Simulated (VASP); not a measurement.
# Li2Pd (P6/mmm) in VASP: further runs

Runs on Li2Pd. Level: PBEsol. Tasks: relaxation of shape and atoms at fixed volume.

Program: VASP 6.6.1. These are calculated values, not measurements. Logs are shortened: lines on timing, memory, paths and dates and some standing lists are left out, and cuts for length are marked.

### Step 1. The cell of the first run

The structure is hexagonal, space group P6/mmm (No. 191). Conventional cell: a = 4.052 Å, b = 4.052 Å, c = 2.603 Å, α = 90.00°, β = 90.00°, γ = 120.00°. Within 3.1 Å of Li (site symmetry -6m2) lie 5 Li at 2.34 to 2.60 Å and 6 Pd at 2.68 Å. Within 3.4 Å of Pd (site symmetry 6/mmm) lie 2 Pd at 2.60 Å and 12 Li at 2.68 Å.

### Step 2. Relaxation of shape and atoms at fixed volume, PBEsol (12.34 Å³/atom)

The input, INCAR:

```
PREC = Accurate
ENCUT = 600
EDIFF = 1E-6
ISMEAR = 0
SIGMA = 0.1
LREAL = False
LASPH = True
NELM = 80
ALGO = Normal
ISIF = 4
LWAVE = False
LCHARG = False
GGA = PS
IBRION = 2
NSW = 50
EDIFFG = -0.01
```

The input, KPOINTS:

```
regular mesh
0
Gamma
  12 12 16
```

The input, POSCAR:

```
Li2Pd
1.0
    4.0521811642      0.0000000000      0.0000000000
   -2.0260905821      3.5092918289      0.0000000000
    0.0000000000      0.0000000000      2.6031570501
Li Pd
2 1
Direct
    0.3333333333      0.6666666667      0.5000000000
    0.6666666667      0.3333333333      0.5000000000
    0.0000000000      0.0000000000      0.0000000000
```

Potentials or basis: VASP PAW PBE potentials, release 64 (Li_sv, Pd).

Launch:

```bash
$ cat potpaw_PBE.64/Li_sv/POTCAR potpaw_PBE.64/Pd/POTCAR > POTCAR
$ mpirun -np 1 vasp_std > vasp.out
```

OUTCAR:

```text
PREC = Accurate
   ENCUT = 600
   EDIFF = 1E-6
   ISMEAR = 0
   LREAL = False
   LASPH = True
   NELM = 80
   ISIF = 4
   GGA = PS
   IBRION = 2
   NSW = 50
   EDIFFG = -0.01

 ion  position               nearest neighbor table
   1  0.333  0.667  0.500-   2 2.34   2 2.34   2 2.34   3 2.68   3 2.68   3 2.68   3 2.68   3 2.68
                             3 2.68
   2  0.667  0.333  0.500-   1 2.34   1 2.34   1 2.34   3 2.68   3 2.68   3 2.68   3 2.68   3 2.68
                             3 2.68
   3  0.000  0.000  0.000-   1 2.68   2 2.68   1 2.68   2 2.68   1 2.68   1 2.68   2 2.68   2 2.68
                             2 2.68   2 2.68   1 2.68   1 2.68

  LATTYP: Found a hexagonal cell.
 ALAT       =     4.0521811642
 C/A-ratio  =     0.6424088521

  Lattice vectors:

 A1 = (   4.0521811642,   0.0000000000,   0.0000000000)
 A2 = (  -2.0260905821,   3.5092918289,   0.0000000000)
 A3 = (   0.0000000000,   0.0000000000,   2.6031570501)

Analysis of symmetry for initial positions (statically):
=====================================================================
 Subroutine PRICEL returns:
 Original cell was already a primitive cell.

 Routine SETGRP: Setting up the symmetry group for a
 hexagonal supercell.

 Subroutine GETGRP returns: Found 24 space group operations
 (whereof 24 operations were pure point group operations)
 out of a pool of 24 trial point group operations.

The static configuration has the point symmetry D_6h.

Analysis of symmetry for dynamics (positions and initial velocities):
=====================================================================
 Subroutine PRICEL returns:
 Original cell was already a primitive cell.

 Routine SETGRP: Setting up the symmetry group for a
 hexagonal supercell.

 Subroutine GETGRP returns: Found 24 space group operations
 (whereof 24 operations were pure point group operations)
 out of a pool of 24 trial point group operations.

The dynamic configuration has the point symmetry D_6h.

 Subroutine INISYM returns: Found 24 space group operations
 (whereof 24 operations are pure point group operations),
 and found     1 'primitive' translations

----------------------------------------------------------------------------------------

                                     Primitive cell

  volume of cell :      37.0176

[... 107 lines left out ...]
   IALGO  =     38    algorithm
   IMIX   =      4    mixing-type and parameters
     AMIX     =   0.40;   BMIX     =  1.00
     AMIX_MAG =   1.60;   BMIX_MAG =  1.00
  volume/ion in A,a.u.               =      12.34        83.27
  Fermi-wavevector in a.u.,A,eV,Ry     =   1.237785  2.339075 20.845649  1.532112
  Thomas-Fermi vector in A             =   2.372338
   LORBIT       =      0    0 simple, 1 ext, 2 COOP (PROOUT), +10 PAW based schemes
   GGA     = PS    functional components
   LHFCALC =     F    Hartree Fock is set to
   AEXX    =    0.0000 exact exchange contribution
   IVDW    =     0    specifies the selected vdW correction
   LEPSILON=     F    determine dielectric tensor
   LRPA    =     F    only Hartree local field effects (RPA)
 conjugate gradient relaxation of ions
 non-spin polarized calculation
 Gauss-broadening in eV      SIGMA  =   0.10
  energy-cutoff  :      600.00
  volume of cell :       37.02
 maximum number of plane-waves:      1254
   NGX = 17   NGY = 17   NGZ = 11

--------------------------------------- Ionic step        1  -------------------------------------------

 number of electron      16.0000004 magnetization

 Free energy of the ion-electron system (eV)
  ---------------------------------------------------
  ext. energy  EPLUGINS =         0.00000000
  ---------------------------------------------------
  free energy    TOTEN  =       -10.82984898 eV

  energy without entropy =      -10.82779842  energy(sigma->0) =      -10.82882370

------------------------ aborting loop because EDIFF is reached ----------------------------------------

  FORCE on cell =-STRESS in cart. coord.  units (eV):
  Direction    XX          YY          ZZ          XY          YZ          ZX
  --------------------------------------------------------------------------------------
  -------------------------------------------------------------------------------------
  Total        1.3501911      1.3501911      1.5859228      0.0000000      0.0000000      0.0000000
  in kB       58.4382364     58.4382364     68.6410487      0.0000000      0.0000000      0.0000000
  external PRESSURE =      61.8391739 kB  Pullay stress =       0.0000000 kB
[... 61 lines left out ...]
--------------------------------------- Ionic step        3  -------------------------------------------

 number of electron      16.0000001 magnetization

 Free energy of the ion-electron system (eV)
  ---------------------------------------------------
  ext. energy  EPLUGINS =         0.00000000
  ---------------------------------------------------
  free energy    TOTEN  =       -10.83028932 eV

  energy without entropy =      -10.82800705  energy(sigma->0) =      -10.82914819

 E-fermi :   5.5621     XC(G=0): -10.5127

 val. band max:        5.5353055130   @ k =   0.2500   0.1667   0.0625
 cond. band min:       5.5836893016   @ k =   0.3333   0.0000   0.0000
 fundamental gap:      0.0483837886
 Fermi energy:         5.5621281737

 k-point     1 :       0.0000    0.0000    0.0000
  band No.  band energies     occupation
      1     -39.5442      2.00000
      2     -39.3892      2.00000
      3      -0.0841      2.00000
      4       1.2920      2.00000
      5       2.1351      2.00000
      6       2.1351      2.00000
      7       4.3553      2.00000
      8       4.3553      2.00000
      9       9.9588      0.00000
     10       9.9588      0.00000
     11      11.5665      0.00000
     12      11.5665      0.00000
[... 331 lines left out ...]
 k-point    24 :       0.3333    0.0000    0.0625
  band No.  band energies     occupation
      1     -39.5093      2.00000
      2     -39.4206      2.00000
      3       0.5437      2.00000
      4       1.6938      2.00000
      5       2.4314      2.00000
      6       2.7800      2.00000
      7       4.0800      2.00000
      8       4.1496      2.00000
      9       5.7748      0.00264
     10       7.1496      0.00000
     11      13.3531      0.00000
     12      16.3360      0.00000

 [... further k-points ...]

------------------------ aborting loop because EDIFF is reached ----------------------------------------

  FORCE on cell =-STRESS in cart. coord.  units (eV):
  Direction    XX          YY          ZZ          XY          YZ          ZX
  --------------------------------------------------------------------------------------
  -------------------------------------------------------------------------------------
  Total        1.3984057      1.3984057      1.3792813      0.0000000      0.0000000     -0.0000000
  in kB       60.5250354     60.5250354     59.6973046      0.0000000      0.0000000     -0.0000000
  external PRESSURE =      60.2491251 kB  Pullay stress =       0.0000000 kB
[... 18 lines left out ...]
  FREE ENERGIE OF THE ION-ELECTRON SYSTEM (eV)
  ---------------------------------------------------
  free  energy   TOTEN  =       -10.8302893223 eV

  energy  without entropy=      -10.8280070491  energy(sigma->0) =      -10.82914819

 reached required accuracy - stopping structural energy minimisation
```

OSZICAR:

```text
N       E                     dE             d eps       ncg     rms          rms(c)
DAV:   1     0.814209616877E+02    0.81421E+02   -0.82160E+03  4104   0.154E+03
DAV:   2    -0.361686093494E+01   -0.85038E+02   -0.77865E+02  4392   0.298E+02
[... 17 lines left out ...]
   2 F= -.10830243E+02 E0= -.10829154E+02  d E =-.393519E-03
       N       E                     dE             d eps       ncg     rms          rms(c)
DAV:   1    -0.108306150182E+02   -0.37301E-03   -0.21627E-02  4300   0.154E+00    0.109E-01
DAV:   2    -0.108303797296E+02    0.23529E-03   -0.43399E-04  4972   0.232E-01    0.653E-02
DAV:   3    -0.108303102857E+02    0.69444E-04   -0.12102E-04  4824   0.117E-01    0.321E-02
DAV:   4    -0.108302891185E+02    0.21167E-04   -0.58241E-05  4552   0.595E-02    0.852E-03
DAV:   5    -0.108302893223E+02   -0.20376E-06   -0.28867E-06  4856   0.151E-02
   3 F= -.10830289E+02 E0= -.10829148E+02  d E =-.440339E-03
```

Wall time 3.4 min (1 thread of Oxide Virtual Turin-like, shared host); peak memory 0.21 GiB.

Results:

```yaml
Free_energy: -10.8303 eV
Energy_gained_by_relaxing: 0.1 meV/atom
Ionic_steps: 3
Pressure_after_relaxing: 6.0 GPa
Band_gap_on_the_k_mesh: zero (bands 8 and 9 overlap by 2.59 eV)
```

Step by step:
```tsv
step	energy change (eV)	largest force (eV/Å)	pressure (GPa)	volume (Å³)
1	0.0000	0.0000	6.18	37.02
2	-0.0004	0.0000	6.09	37.02
3	-0.0004	0.0000	6.02	37.02
```

Final structure:
```
CELL_PARAMETERS angstrom
4.04368 0.00000 0.00000
-2.02184 3.50193 0.00000
0.00000 0.00000 2.61412
ATOMIC_POSITIONS crystal
Li 0.33333 0.66667 0.50000
Li 0.66667 0.33333 0.50000
Pd 0.00000 0.00000 0.00000
```

Caveat: the cutoff is under 1.25 times the usual one of these potentials, so pressure, stress and relaxed cells hold a basis-set (Pulay) error; the PAW data sets were made with another functional, which shifts forces and pressure a little.

### Step 3. Relaxation of shape and atoms at fixed volume, PBEsol (12.75 Å³/atom)

This run uses another cell than the first one, of 12.75 Å³/atom.

The input, INCAR:

```
  PREC = Accurate
  ENCUT = 600
  EDIFF = 1E-7
  ISMEAR = 0
  SIGMA = 0.1
  LREAL = F
  LASPH = T
  NELM = 100
  ALGO = Fast
  ISIF = 4
  LWAVE = F
  LCHARG = F
  GGA = PS
  IBRION = 2
  NSW = 50
  EDIFFG = -0.01
```

KPOINTS is that of step 2.

The input, POSCAR:

```
Li2Pd
1.0
    4.1052855400      0.0000000000      0.0000000000
   -2.0526427700      3.5552815675      0.0000000000
    0.0000000000      0.0000000000      2.6198582820
Li Pd
2 1
Direct
    0.3333333333      0.6666666667      0.5000000000
    0.6666666667      0.3333333333      0.5000000000
    0.0000000000      0.0000000000      0.0000000000
```

Potentials or basis: VASP PAW PBE potentials, release 64 (Li_sv, Pd).

Launch:

```bash
$ cat potpaw_PBE.64/Li_sv/POTCAR potpaw_PBE.64/Pd/POTCAR > POTCAR
$ mpirun -np 1 vasp_std > vasp.out
```

OUTCAR:

```text
PREC = Accurate
   ENCUT = 600
   EDIFF = 1E-7
   ISMEAR = 0
   LREAL = F
   LASPH = T
   NELM = 100
   ISIF = 4
   GGA = PS
   IBRION = 2
   NSW = 50
   EDIFFG = -0.01

 ion  position               nearest neighbor table
   1  0.333  0.667  0.500-   2 2.37   2 2.37   2 2.37   3 2.71   3 2.71   3 2.71   3 2.71   3 2.71
                             3 2.71
   2  0.667  0.333  0.500-   1 2.37   1 2.37   1 2.37   3 2.71   3 2.71   3 2.71   3 2.71   3 2.71
                             3 2.71
   3  0.000  0.000  0.000-   1 2.71   2 2.71   1 2.71   2 2.71   2 2.71   2 2.71   1 2.71   1 2.71
                             2 2.71   2 2.71   1 2.71   1 2.71

  LATTYP: Found a hexagonal cell.
 ALAT       =     4.1052855400
 C/A-ratio  =     0.6381671278

  Lattice vectors:

 A1 = (   4.1052855400,   0.0000000000,   0.0000000000)
 A2 = (  -2.0526427700,   3.5552815675,   0.0000000000)
 A3 = (   0.0000000000,   0.0000000000,   2.6198582820)

Analysis of symmetry for initial positions (statically):
=====================================================================
 Subroutine PRICEL returns:
 Original cell was already a primitive cell.

 Routine SETGRP: Setting up the symmetry group for a
 hexagonal supercell.

 Subroutine GETGRP returns: Found 24 space group operations
 (whereof 24 operations were pure point group operations)
 out of a pool of 24 trial point group operations.

The static configuration has the point symmetry D_6h.

Analysis of symmetry for dynamics (positions and initial velocities):
=====================================================================
 Subroutine PRICEL returns:
 Original cell was already a primitive cell.

 Routine SETGRP: Setting up the symmetry group for a
 hexagonal supercell.

 Subroutine GETGRP returns: Found 24 space group operations
 (whereof 24 operations were pure point group operations)
 out of a pool of 24 trial point group operations.

The dynamic configuration has the point symmetry D_6h.

[... 142 lines left out ...]

 number of electron      16.0000006 magnetization

 Free energy of the ion-electron system (eV)
  ---------------------------------------------------
  ext. energy  EPLUGINS =         0.00000000
  ---------------------------------------------------
  free energy    TOTEN  =       -10.86859521 eV

  energy without entropy =      -10.86651694  energy(sigma->0) =      -10.86755607

------------------------ aborting loop because EDIFF is reached ----------------------------------------

  FORCE on cell =-STRESS in cart. coord.  units (eV):
  Direction    XX          YY          ZZ          XY          YZ          ZX
  --------------------------------------------------------------------------------------
  -------------------------------------------------------------------------------------
  Total        0.8358849      0.8358849      1.0451607      0.0000000      0.0000000      0.0000000
  in kB       35.0236904     35.0236904     43.7923743      0.0000000      0.0000000      0.0000000
  external PRESSURE =      37.9465851 kB  Pullay stress =       0.0000000 kB
[... 61 lines left out ...]
--------------------------------------- Ionic step        3  -------------------------------------------

 number of electron      16.0000005 magnetization

 Free energy of the ion-electron system (eV)
  ---------------------------------------------------
  ext. energy  EPLUGINS =         0.00000000
  ---------------------------------------------------
  free energy    TOTEN  =       -10.86895622 eV

  energy without entropy =      -10.86677094  energy(sigma->0) =      -10.86786358

 E-fermi :   5.2642     XC(G=0): -10.3641

 val. band max:        5.2610730262   @ k =   0.3333  -0.0000   0.0000
 cond. band min:       5.3088857742   @ k =   0.4167  -0.0000   0.1875
 fundamental gap:      0.0478127480
 Fermi energy:         5.2642206070

 k-point     1 :       0.0000    0.0000    0.0000
  band No.  band energies     occupation
      1     -39.8546      2.00000
      2     -39.7177      2.00000
      3      -0.2673      2.00000
      4       1.1273      2.00000
      5       1.9600      2.00000
      6       1.9600      2.00000
      7       4.1120      2.00000
      8       4.1120      2.00000
      9       9.5464      0.00000
     10       9.5464      0.00000
     11      11.1071      0.00000
     12      11.1071      0.00000
[... 331 lines left out ...]
 k-point    24 :       0.3333   -0.0000    0.0625
  band No.  band energies     occupation
      1     -39.8237      2.00000
      2     -39.7454      2.00000
      3       0.3747      2.00000
      4       1.5108      2.00000
      5       2.2245      2.00000
      6       2.5730      2.00000
      7       3.8469      2.00000
      8       3.9133      2.00000
      9       5.4521      0.00789
     10       6.8246      0.00000
     11      12.7847      0.00000
     12      15.7706      0.00000

 [... further k-points ...]

------------------------ aborting loop because EDIFF is reached ----------------------------------------

  FORCE on cell =-STRESS in cart. coord.  units (eV):
  Direction    XX          YY          ZZ          XY          YZ          ZX
  --------------------------------------------------------------------------------------
  -------------------------------------------------------------------------------------
  Total        0.8735446      0.8735446      0.8720753      0.0000000     -0.0000000      0.0000000
  in kB       36.6016371     36.6016371     36.5400726      0.0000000     -0.0000000      0.0000000
  external PRESSURE =      36.5811156 kB  Pullay stress =       0.0000000 kB
[... 18 lines left out ...]
  FREE ENERGIE OF THE ION-ELECTRON SYSTEM (eV)
  ---------------------------------------------------
  free  energy   TOTEN  =       -10.8689562237 eV

  energy  without entropy=      -10.8667709445  energy(sigma->0) =      -10.86786358

 reached required accuracy - stopping structural energy minimisation
```

Wall time 7.8 min (1 thread of Oxide Virtual Turin-like, shared host); peak memory 0.22 GiB.

What came out:

```
Free energy               : -10.8690 eV
Energy gained by relaxing : 0.1 meV/atom
Ionic steps               : 3
Pressure after relaxing   : 3.7 GPa
Band gap on the k mesh    : zero (bands 8 and 9 overlap by 2.58 eV)
```

Step by step:
| step | energy change (eV) | largest force (eV/Å) | pressure (GPa) | volume (Å³) |
| --- | --- | --- | --- | --- |
| 1 | 0.0000 | 0.0000 | 3.79 | 38.24 |
| 2 | -0.0003 | 0.0000 | 3.70 | 38.24 |
| 3 | -0.0004 | 0.0000 | 3.66 | 38.24 |

Final structure:
```yaml
crystal:
  lattice:
    - [4.09811, 0.00000, 0.00000]
    - [-2.04906, 3.54907, 0.00000]
    - [0.00000, 0.00000, 2.62904]
  atoms:
    - { symbol: Li, position: [0.33333, 0.66667, 0.50000] }
    - { symbol: Li, position: [0.66667, 0.33333, 0.50000] }
    - { symbol: Pd, position: [0.00000, 0.00000, 0.00000] }
```

Caveat: the cutoff is under 1.25 times the usual one of these potentials, so pressure, stress and relaxed cells hold a basis-set (Pulay) error; the PAW data sets were made with another functional, which shifts forces and pressure a little.
